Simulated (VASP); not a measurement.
# LaScSi: pressure against volume scale, fitted and tested on a withheld row

System: LaScSi, 2 La, 2 Sc and 2 Si in the cell, space group I4/mmm. From the study “LaScSi: structure and properties in VASP”.

Method: r2SCAN; plane waves and PAW (La, Sc_sv, Si) (VASP 6.6.1). Settings shared by all rows: PAW datasets (La, Sc_sv, Si), PAW release PBE 64, 5×5×5 k-mesh, ENCUT 400 eV, ISMEAR 1, SIGMA 0.2 eV. Spin-orbit coupling is left out, and with elements this heavy it would split and shift bands near the Fermi level. The k-sampling is coarse for a metal, so the Fermi level, pressures and the shape of the cell carry errors. No search among competing phases was made, and a listed structure need not be the one stable at ambient conditions. All values are for a static lattice at zero temperature.

Results; the value marked ? is withheld:

```csv
volume scale,pressure (GPa)
0.94,?
0.96,2.922
0.98,1.373
1,-0.033
1.02,-1.324
1.04,-2.500
1.06,-3.577
```

**Question.** Choose a law, fit it, and give the withheld pressure (volume scale = 0.94).

**Law.** The bulk modulus is B = −dP/d ln V, and it changes with volume, so the pressure is fitted as a parabola in u = ln(V/1). In symbols, P = c0 + c1 u + c2 u², with pressure in GPa.

**Fit.** Least squares on 6 rows gives c0 = -0.033319, c1 = -67.5573 and c2 = 116.509.

```csv
volume scale,u,computed,fit,computed − fit
0.96,-0.040822,2.922,2.9187,0.0033
0.98,-0.020203,1.373,1.3791,-0.0061
1,0,-0.033,-0.0333,0.0003
1.02,0.019803,-1.324,-1.3254,0.0014
1.04,0.039221,-2.500,-2.5037,0.0037
1.06,0.058269,-3.577,-3.5742,-0.0028
```

At V = 1, where u = 0, the slope gives B = −dP/d ln V = 67.6 GPa. The fit crosses zero pressure at u = -4.9e-4, V = 0.9995.

Shape and fractional positions are held, so this modulus can lie above that of a cell free to relax.

**Prediction.** At volume scale = 0.94, u = -0.061875, so the law predicts 4.5929 GPa. The computed value is 4.592 GPa, 0.0009 below the prediction (under 0.1 % of it). The row lies beyond the fitted rows, so this is an extrapolation. The miss is smaller than the rms residual of the fit, 0.0035.

Wall times in the study that this comes from, which may hold more runs than are used here (VASP, SCF, r2SCAN, LaScSi, 6 atoms, k-mesh 5×5×5, cutoff 400 eV): 7 runs, 36 to 47 s each, on 4 MPI ranks of Intel Xeon 6975P-C (Granite Rapids), shared host.

[Lines on the potential files, build, host, timing and source positions are cut from VASP's logs without a mark.]

[Logs are printed without paths, hosts, clocks, repeated set-up lines and the standing remarks that a program may print on its own settings, such as how far it seeks lower states.]

[Hosts, paths, dates, database ids (printed as entryN), source tags and the programs' standing remarks are cut or masked in the printed files.]

[A measured line is paired with the nearest computed mode of its activity, which favours agreement.]

[In band tables of VASP the shares of atoms and orbitals are scaled to a sum of 1 inside the atoms' spheres.]
